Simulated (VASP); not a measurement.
# TaO2 (P-42_1m) in VASP: further runs

Runs on TaO2. Level: PBEsol. Tasks: single point.

Everything below comes from runs of VASP 6.6.1. Logs are shortened: lines on timing, memory, paths and dates and some standing lists are left out, and cuts for length are marked.

### 1 The cell of the first run

The structure is tetragonal, space group P-42_1m (No. 113). Conventional cell: a = 4.951 Å, b = 4.951 Å, c = 2.851 Å, α = 90.00°, β = 90.00°, γ = 90.00°. Ta (site symmetry 2mm) has 6 O at 2.01 to 2.12 Å within 2.7 Å. O (site symmetry m) has 3 Ta at 2.01 to 2.12 Å and 4 O at 2.69 Å within 2.7 Å.

### 2 Single point, PBEsol (atoms displaced along a vibrational mode)

Contents of INCAR:

```
SYSTEM = TaO2
PREC     = Accurate       ! precision mode
ENCUT    = 520            ! plane-wave cutoff, eV
EDIFF    = 1E-6           ! SCF threshold, eV
ISMEAR   = 0              ! smearing method
SIGMA    = 0.15           ! smearing width, eV
LREAL    = .False.        ! projectors in reciprocal space
LASPH    = .True.         ! aspherical terms in the spheres
NELM     = 100            ! most SCF steps
ALGO     = Normal         ! electronic algorithm
ISIF     = 2              ! what is computed and relaxed
LWAVE    = .False.        ! write WAVECAR
LCHARG   = .True.         ! write CHGCAR
GGA      = PS             ! functional
LELF     = .True.         ! ELF
LVHAR    = .True.       
NBANDS   = 32             ! bands
```

Contents of KPOINTS:

```
Automatic mesh
0
Gamma
  10 10 16
  0 0 0
```

Contents of POSCAR:

```
TaO2
1.0
    4.9509447767      0.0000000000      0.0000000000
    0.0000000000      4.9509447767      0.0000000000
    0.0000000000      0.0000000000      2.8508241395
Ta O
2 4
Direct
    0.0000000000      0.0000000000      0.3947672724
    0.5000000000      0.5000000000      0.1052327276
    0.7134360094      0.2865639906      0.5757943183
    0.2865639906      0.7134360094      0.5757943183
    0.2134360094      0.2134360094     -0.0757943183
    0.7865639906      0.7865639906     -0.0757943183
```

Potentials or basis: VASP PAW PBE potentials, release 64 (Ta_pv, O).

Run with:

```console
$ cat potpaw_PBE.64/Ta_pv/POTCAR potpaw_PBE.64/O/POTCAR > POTCAR
$ mpirun -np 1 vasp_std > vasp.out
```

OUTCAR:

```text
SYSTEM = TaO2
   PREC = Accurate
   ENCUT = 520
   EDIFF = 1E-6
   ISMEAR = 0
   LREAL = .False.
   LASPH = .True.
   NELM = 100
   ISIF = 2
   GGA = PS

 ion  position               nearest neighbor table
   1  0.000  0.000  0.395-   5 2.01   6 2.01   3 2.07   4 2.07   5 2.12   6 2.12   2 3.60   2 3.60
                             2 3.60   2 3.60
   2  0.500  0.500  0.105-   3 2.01   4 2.01   5 2.07   6 2.07   3 2.12   4 2.12   1 3.60   1 3.60
                             1 3.60   1 3.60
   3  0.713  0.287  0.576-   2 2.01   1 2.07   2 2.12
   4  0.287  0.713  0.576-   2 2.01   1 2.07   2 2.12
   5  0.213  0.213  0.924-   1 2.01   2 2.07   1 2.12
   6  0.787  0.787  0.924-   1 2.01   2 2.07   1 2.12

  LATTYP: Found a simple tetragonal cell.
 ALAT       =     4.9509447767
 C/A-ratio  =     0.5758141664

  Lattice vectors:

 A1 = (   4.9509447767,   0.0000000000,   0.0000000000)
 A2 = (   0.0000000000,   4.9509447767,   0.0000000000)
 A3 = (   0.0000000000,   0.0000000000,   2.8508241395)

Analysis of symmetry for initial positions (statically):
=====================================================================
 Subroutine PRICEL returns:
 Original cell was already a primitive cell.

 Routine SETGRP: Setting up the symmetry group for a
 simple tetragonal supercell.

 Subroutine GETGRP returns: Found  8 space group operations
 (whereof  4 operations were pure point group operations)
 out of a pool of 16 trial point group operations.

The static configuration has the point symmetry C_2v.
 The point group associated with its full space group is D_2d.

Analysis of symmetry for dynamics (positions and initial velocities):
=====================================================================
 Subroutine PRICEL returns:
 Original cell was already a primitive cell.

 Routine SETGRP: Setting up the symmetry group for a
 simple tetragonal supercell.

 Subroutine GETGRP returns: Found  8 space group operations
 (whereof  4 operations were pure point group operations)
 out of a pool of 16 trial point group operations.

The dynamic configuration has the point symmetry C_2v.
 The point group associated with its full space group is D_2d.

 Subroutine INISYM returns: Found  8 space group operations
 (whereof  4 operations are pure point group operations),
 and found     1 'primitive' translations

----------------------------------------------------------------------------------------

                                     Primitive cell

  volume of cell :      69.8790

  direct lattice vectors                    reciprocal lattice vectors
     4.950944777  0.000000000  0.000000000     0.201981651  0.000000000  0.000000000
     0.000000000  4.950944777  0.000000000     0.000000000  0.201981651  0.000000000
     0.000000000  0.000000000  2.850824139     0.000000000  0.000000000  0.350775759

  length of vectors
     4.950944777  4.950944777  2.850824139     0.201981651  0.201981651  0.350775759

  position of ions in fractional coordinates (direct lattice)
     0.000000000  0.000000000  0.394767272
     0.500000000  0.500000000  0.105232728
     0.713436009  0.286563991  0.575794318
     0.286563991  0.713436009  0.575794318
     0.213436009  0.213436009  0.924205682
     0.786563991  0.786563991  0.924205682

  ion indices of the primitive-cell ions
   primitive index   ion index
                 1           1
                 2           2
                 3           3
                 4           4
                 5           5
                 6           6

----------------------------------------------------------------------------------------

 KPOINTS: Automatic mesh

Automatic generation of k-mesh.
 Grid dimensions read from file:
 generate k-points for:   10   10   16

 Generating k-lattice:

  Cartesian coordinates                     Fractional coordinates (reciprocal lattice)
     0.020198165  0.000000000  0.000000000     0.100000000  0.000000000  0.000000000
     0.000000000  0.020198165  0.000000000     0.000000000  0.100000000  0.000000000
     0.000000000  0.000000000  0.021923485     0.000000000  0.000000000  0.062500000

  Length of vectors
     0.020198165  0.020198165  0.021923485

  Shift w.r.t. Gamma in fractional coordinates (k-lattice)
     0.000000000  0.000000000  0.000000000

 Subroutine IBZKPT returns following result:
 ===========================================

 Found    189 irreducible k-points:

 Following reciprocal coordinates:
            Coordinates               Weight
  0.000000  0.000000  0.000000      1.000000
  0.100000  0.000000  0.000000      4.000000
  0.200000  0.000000  0.000000      4.000000
  0.300000  0.000000  0.000000      4.000000
  0.400000  0.000000  0.000000      4.000000
  0.500000  0.000000  0.000000      2.000000
[... 16 lines left out ...]
  0.100000  0.000000  0.062500      8.000000
  0.200000  0.000000  0.062500      8.000000
 [... further k-points ...]
   k-points           NKPTS =    189   k-points in BZ     NKDIM =    189   number of bands    NBANDS=     32
   number of dos      NEDOS =    301   number of ions     NIONS =      6
   total plane-waves  NPLWV =  38400
   dimension x,y,z NGX =    40 NGY =   40 NGZ =   24
   dimension x,y,z NGXF=    80 NGYF=   80 NGZF=   48
   ions per type =               2   4
   NGX,Y,Z   is equivalent  to a cutoff of  13.43, 13.43, 14.00 a.u.
   NGXF,Y,Z  is equivalent  to a cutoff of  26.86, 26.86, 27.99 a.u.
 SYSTEM =  TaO2
   PREC   = accura    normal or accurate (medium, high low for compatibility)
   ISTART =      0    job   : 0-new  1-cont  2-samecut
   ICHARG =      2    charge: 1-file 2-atom 10-const
   ISPIN  =      1    spin polarized calculation?
   LNONCOLLINEAR =      F non collinear calculations
   LSORBIT =      F    spin-orbit coupling
   LASPH  =      T    aspherical Exc in radial PAW
   ENCUT  =  520.0 eV  38.22 Ry    6.18 a.u.   9.21  9.21  5.30*2*pi/ulx,y,z
   NELM   =    100;   NELMIN=  2; NELMDL= -5     # of ELM steps
   EDIFF  = 0.1E-05   stopping-criterion for ELM
   LREAL  =      F    real-space projection
   EDIFFG = 0.1E-04   stopping-criterion for IOM
   NSW    =      0    number of steps for IOM
   IBRION =     -1    ionic relax: 0-MD 1-quasi-New 2-CG
   NFREE  =      0    steps in history (QN), initial steepest desc. (CG)
   ISIF   =      2    stress and relaxation
   ISYM   =      2    0-nonsym 1-usesym 2-fastsym
   POTIM  = 0.5000    time-step for ionic-motion
   TEBEG  =    0.0;   TEEND  =   0.0 temperature during run
   PSTRESS=    0.0 pullay stress
   NELECT =      46.0000    total number of electrons
   NUPDOWN=      -1.0000    fix difference up-down
   EMIN   =  10.00;   EMAX   =-10.00  energy-range for DOS
   EFERMI =   0.00;   METHOD = LEGACY
   ISMEAR =     0;   SIGMA  =   0.15  broadening in eV -4-tet -1-fermi 0-gaus
   EFERMI_NEDOS =   21; number of points for ismear=-14 and -15
   IALGO  =     38    algorithm
   IMIX   =      4    mixing-type and parameters
     AMIX     =   0.40;   BMIX     =  1.00
     AMIX_MAG =   1.60;   BMIX_MAG =  1.00
  volume/ion in A,a.u.               =      11.65        78.59
  Fermi-wavevector in a.u.,A,eV,Ry     =   1.424116  2.691188 27.594047  2.028105
  Thomas-Fermi vector in A             =   2.544641
   LORBIT       =      0    0 simple, 1 ext, 2 COOP (PROOUT), +10 PAW based schemes
   GGA     = PS    functional components
   LHFCALC =     F    Hartree Fock is set to
   AEXX    =    0.0000 exact exchange contribution
   IVDW    =     0    specifies the selected vdW correction
   LEPSILON=     F    determine dielectric tensor
   LRPA    =     F    only Hartree local field effects (RPA)
 non-spin polarized calculation
 Gauss-broadening in eV      SIGMA  =   0.15
  energy-cutoff  :      520.00
  volume of cell :       69.88
 maximum number of plane-waves:      1914
 NGX is ok and might be reduce to    40
   NGX = 19   NGY = 19   NGZ = 11

 number of electron      45.9999984 magnetization

 Free energy of the ion-electron system (eV)
  ---------------------------------------------------
  ext. energy  EPLUGINS =         0.00000000
  ---------------------------------------------------
  free energy    TOTEN  =       -61.09099793 eV

  energy without entropy =      -61.06229005  energy(sigma->0) =      -61.07664399

 E-fermi :   5.8146     XC(G=0): -11.7542

 val. band max:        5.8132612914   @ k =   0.3000   0.2000   0.3750
 cond. band min:       5.8152642020   @ k =   0.2000   0.1000   0.1875
 fundamental gap:      0.0020029106
 Fermi energy:         5.8146064618

 k-point     1 :       0.0000    0.0000    0.0000
  band No.  band energies     occupation
      1     -30.8714      2.00000
      2     -30.8714      2.00000
      3     -30.5792      2.00000
      4     -30.5792      2.00000
      5     -30.1353      2.00000
      6     -30.1314      2.00000
[... 24 lines left out ...]
     31      11.4334      0.00000
     32      11.4334      0.00000

 k-point     2 :       0.1000    0.0000    0.0000
  band No.  band energies     occupation
      1     -30.8688      2.00000
      2     -30.8687      2.00000
      3     -30.5824      2.00000
      4     -30.5822      2.00000
      5     -30.1351      2.00000
      6     -30.1314      2.00000
[... 24 lines left out ...]
     31      11.3850      0.00000
     32      11.4484      0.00000

 k-point     3 :       0.2000    0.0000    0.0000
  band No.  band energies     occupation
      1     -30.8617      2.00000
      2     -30.8613      2.00000
      3     -30.5910      2.00000
      4     -30.5906      2.00000
      5     -30.1347      2.00000
      6     -30.1315      2.00000
[... 24 lines left out ...]
     31      11.2159      0.00000
     32      11.4870      0.00000

 k-point     4 :       0.3000    0.0000    0.0000
  band No.  band energies     occupation
      1     -30.8522      2.00000
      2     -30.8516      2.00000
      3     -30.6023      2.00000
      4     -30.6016      2.00000
      5     -30.1341      2.00000
      6     -30.1318      2.00000
[... 24 lines left out ...]
     31      10.8972      0.00000
     32      11.5335      0.00000

 k-point     5 :       0.4000    0.0000    0.0000
  band No.  band energies     occupation
      1     -30.8436      2.00000
      2     -30.8431      2.00000
      3     -30.6119      2.00000
      4     -30.6114      2.00000
      5     -30.1334      2.00000
      6     -30.1321      2.00000
[... 584 lines left out ...]
     31      11.2669      0.00000
     32      11.2669      0.00000

 k-point    22 :       0.0000    0.0000    0.0625
  band No.  band energies     occupation
      1     -30.8665      2.00000
      2     -30.8665      2.00000
      3     -30.5729      2.00000
      4     -30.5729      2.00000
      5     -30.1783      2.00000
      6     -30.1680      2.00000
[... 24 lines left out ...]
     31      11.4395      0.00000
     32      11.4395      0.00000

 k-point    23 :       0.1000    0.0000    0.0625
  band No.  band energies     occupation
      1     -30.8641      2.00000
      2     -30.8639      2.00000
      3     -30.5760      2.00000
      4     -30.5758      2.00000
      5     -30.1780      2.00000
      6     -30.1681      2.00000
[... 24 lines left out ...]
     31      11.3652      0.00000
     32      11.4598      0.00000

 k-point    24 :       0.2000    0.0000    0.0625
  band No.  band energies     occupation
      1     -30.8572      2.00000
      2     -30.8568      2.00000
      3     -30.5844      2.00000
      4     -30.5839      2.00000
      5     -30.1770      2.00000
      6     -30.1686      2.00000
[... 24 lines left out ...]
     31      11.1391      0.00000
     32      11.5099      0.00000

 [... further k-points ...]

------------------------ aborting loop because EDIFF is reached ----------------------------------------

  FORCE on cell =-STRESS in cart. coord.  units (eV):
  Direction    XX          YY          ZZ          XY          YZ          ZX
  --------------------------------------------------------------------------------------
  -------------------------------------------------------------------------------------
  Total       -2.8292320     -2.8292320     -0.1478696     -0.0000000      0.0000000      0.0000000
  in kB      -64.8683044    -64.8683044     -3.3903371     -0.0000000      0.0000000      0.0000000
  external PRESSURE =     -44.3756486 kB  Pullay stress =       0.0000000 kB

 VOLUME and BASIS-vectors are now :
 -----------------------------------------------------------------------------
  energy-cutoff  :      520.00
  volume of cell :       69.88
      direct lattice vectors                 reciprocal lattice vectors
     4.950944777  0.000000000  0.000000000     0.201981651  0.000000000  0.000000000
     0.000000000  4.950944777  0.000000000     0.000000000  0.201981651  0.000000000
     0.000000000  0.000000000  2.850824139     0.000000000  0.000000000  0.350775759

 POSITION                                       TOTAL-FORCE (eV/Angst)
 -----------------------------------------------------------------------------------
      0.00000      0.00000      1.12541         0.000000      0.000000      1.893965
      2.47547      2.47547      0.30000         0.000000      0.000000     -1.893965
      3.53218      1.41876      1.64149         0.668775     -0.668775     -0.464881
      1.41876      3.53218      1.64149        -0.668775      0.668775     -0.464881
      1.05671      1.05671      2.63475         0.668775      0.668775      0.464881
      3.89423      3.89423      2.63475        -0.668775     -0.668775      0.464881
 -----------------------------------------------------------------------------------
    total drift:                               -0.000000     -0.000000      0.000000

  FREE ENERGIE OF THE ION-ELECTRON SYSTEM (eV)
  ---------------------------------------------------
  free  energy   TOTEN  =       -61.0909979347 eV

  energy  without entropy=      -61.0622900455  energy(sigma->0) =      -61.07664399
```

It took 7.2 min on 1 thread of Intel Xeon 8259CL, shared host; peak memory 0.43 GiB.

What came out:

```
Free energy            : -61.0910 eV
Pressure               : -4.4 GPa
Largest force          : 1.894 eV/Å
Band gap on the k mesh : zero (bands 23 and 24 overlap by 2.59 eV)
```

Forces in eV/Å, atoms in the order of the input:
```
Ta   0.000  0.000  1.894
Ta   0.000  0.000 -1.894
O    0.669 -0.669 -0.465
O   -0.669  0.669 -0.465
O    0.669  0.669  0.465
O   -0.669 -0.669  0.465
```

Levels at points of the mesh, in eV from the Fermi level:
```csv
k point,band 21,band 22,band 23,band 24,band 25,band 26
"(0.00, 0.00, 0.00)",-4.15,-3.28,-1.41,-1.29,0.46,1.63
"(0.50, 0.00, 0.00)",-3.89,-3.89,-1.19,-1.19,1.92,1.92
"(0.50, 0.50, 0.00)",-4.23,-4.23,-1.48,-1.48,1.71,1.71
"(0.00, 0.00, 0.50)",-4.27,-4.27,1.02,1.07,1.07,1.09
"(0.50, 0.00, 0.50)",-4.42,-4.42,-0.18,-0.18,1.86,1.86
"(0.50, 0.50, 0.50)",-4.07,-4.07,0.61,0.61,0.96,0.96
```

Caveat: the cell differs from its parent crystal (atoms displaced along a vibrational mode); the cell stands under tension; the PAW data sets were made with another functional, which shifts forces and pressure a little; spin-orbit coupling is left out, which moves the levels of the heavy elements.

### 3 Single point, PBEsol (atoms displaced along a vibrational mode)

Contents of INCAR:

```
SYSTEM = TaO2
  PREC = Accurate
  ENCUT = 520
  EDIFF = 1E-6
  ISMEAR = 0
  SIGMA = 0.15
  LREAL = .False.
  LASPH = .True.
  NELM = 80
  ALGO = Normal
  ISIF = 2
  LWAVE = .False.
  LCHARG = .False.
  GGA = PS
  NBANDS = 32
```

Contents of KPOINTS:

```
regular mesh
0
Gamma
  10 10 16
  0 0 0
```

Contents of POSCAR:

```
TaO2
1.0
    4.9509447767      0.0000000000      0.0000000000
    0.0000000000      4.9509447767      0.0000000000
    0.0000000000      0.0000000000      2.8508241395
Ta O
2 4
Direct
    0.0000000000      0.0000000000      0.5789245457
    0.5000000000      0.5000000000     -0.0789245457
    0.7134360094      0.2865639906      0.4431542613
    0.2865639906      0.7134360094      0.4431542613
    0.2134360094      0.2134360094      0.0568457387
    0.7865639906      0.7865639906      0.0568457387
```

Potentials or basis: VASP PAW PBE potentials, release 64 (Ta_pv, O).

Run with:

```console
$ cat potpaw_PBE.64/Ta_pv/POTCAR potpaw_PBE.64/O/POTCAR > POTCAR
$ mpirun -np 1 vasp_std > vasp.out
```

Wall time 6.3 min (1 thread of Intel Xeon 8259CL, shared host); peak memory 0.44 GiB.

Results (log left out):

```yaml
Free_energy: -61.4128 eV
Pressure: -2.5 GPa
Largest_force: 1.405 eV/Å
Band_gap_on_the_k_mesh: zero (bands 23 and 24 overlap by 2.63 eV)
```

Forces in eV/Å, atoms in the order of the input:
```
Ta   0.000  0.000 -1.405
Ta   0.000  0.000  1.405
O    0.427 -0.427  0.236
O   -0.427  0.427  0.236
O    0.427  0.427 -0.236
O   -0.427 -0.427 -0.236
```

Stress tensor (GPa, compression positive):
```
-4.31  0.00  0.00
 0.00 -4.31  0.00
 0.00  0.00  1.16
```

Levels at points of the mesh, in eV from the Fermi level:
```csv
k point,band 19,band 20,band 21,band 22,band 23,band 24,band 25,band 26,band 27,band 28
"(0.00, 0.00, 0.00)",-4.12,-4.12,-4.02,-3.26,-1.47,-1.40,0.43,1.65,1.65,2.63
"(0.50, 0.00, 0.00)",-4.46,-4.46,-3.94,-3.94,-1.04,-1.04,2.02,2.02,2.55,2.55
"(0.50, 0.50, 0.00)",-4.98,-4.98,-4.18,-4.18,-1.54,-1.54,1.75,1.75,2.50,2.50
"(0.00, 0.00, 0.50)",-5.82,-5.22,-4.37,-4.37,1.09,1.09,1.26,1.26,3.50,3.87
"(0.50, 0.00, 0.50)",-4.73,-4.73,-4.43,-4.43,-0.31,-0.31,1.98,1.98,4.09,4.09
"(0.50, 0.50, 0.50)",-4.68,-4.68,-4.01,-4.01,0.78,0.78,0.85,0.85,3.96,3.96
```

Caveat: the cell differs from its parent crystal (atoms displaced along a vibrational mode); the PAW data sets were made with another functional, which shifts forces and pressure a little; spin-orbit coupling is left out, which moves the levels of the heavy elements.

(Part 1 of 2 ends here.)
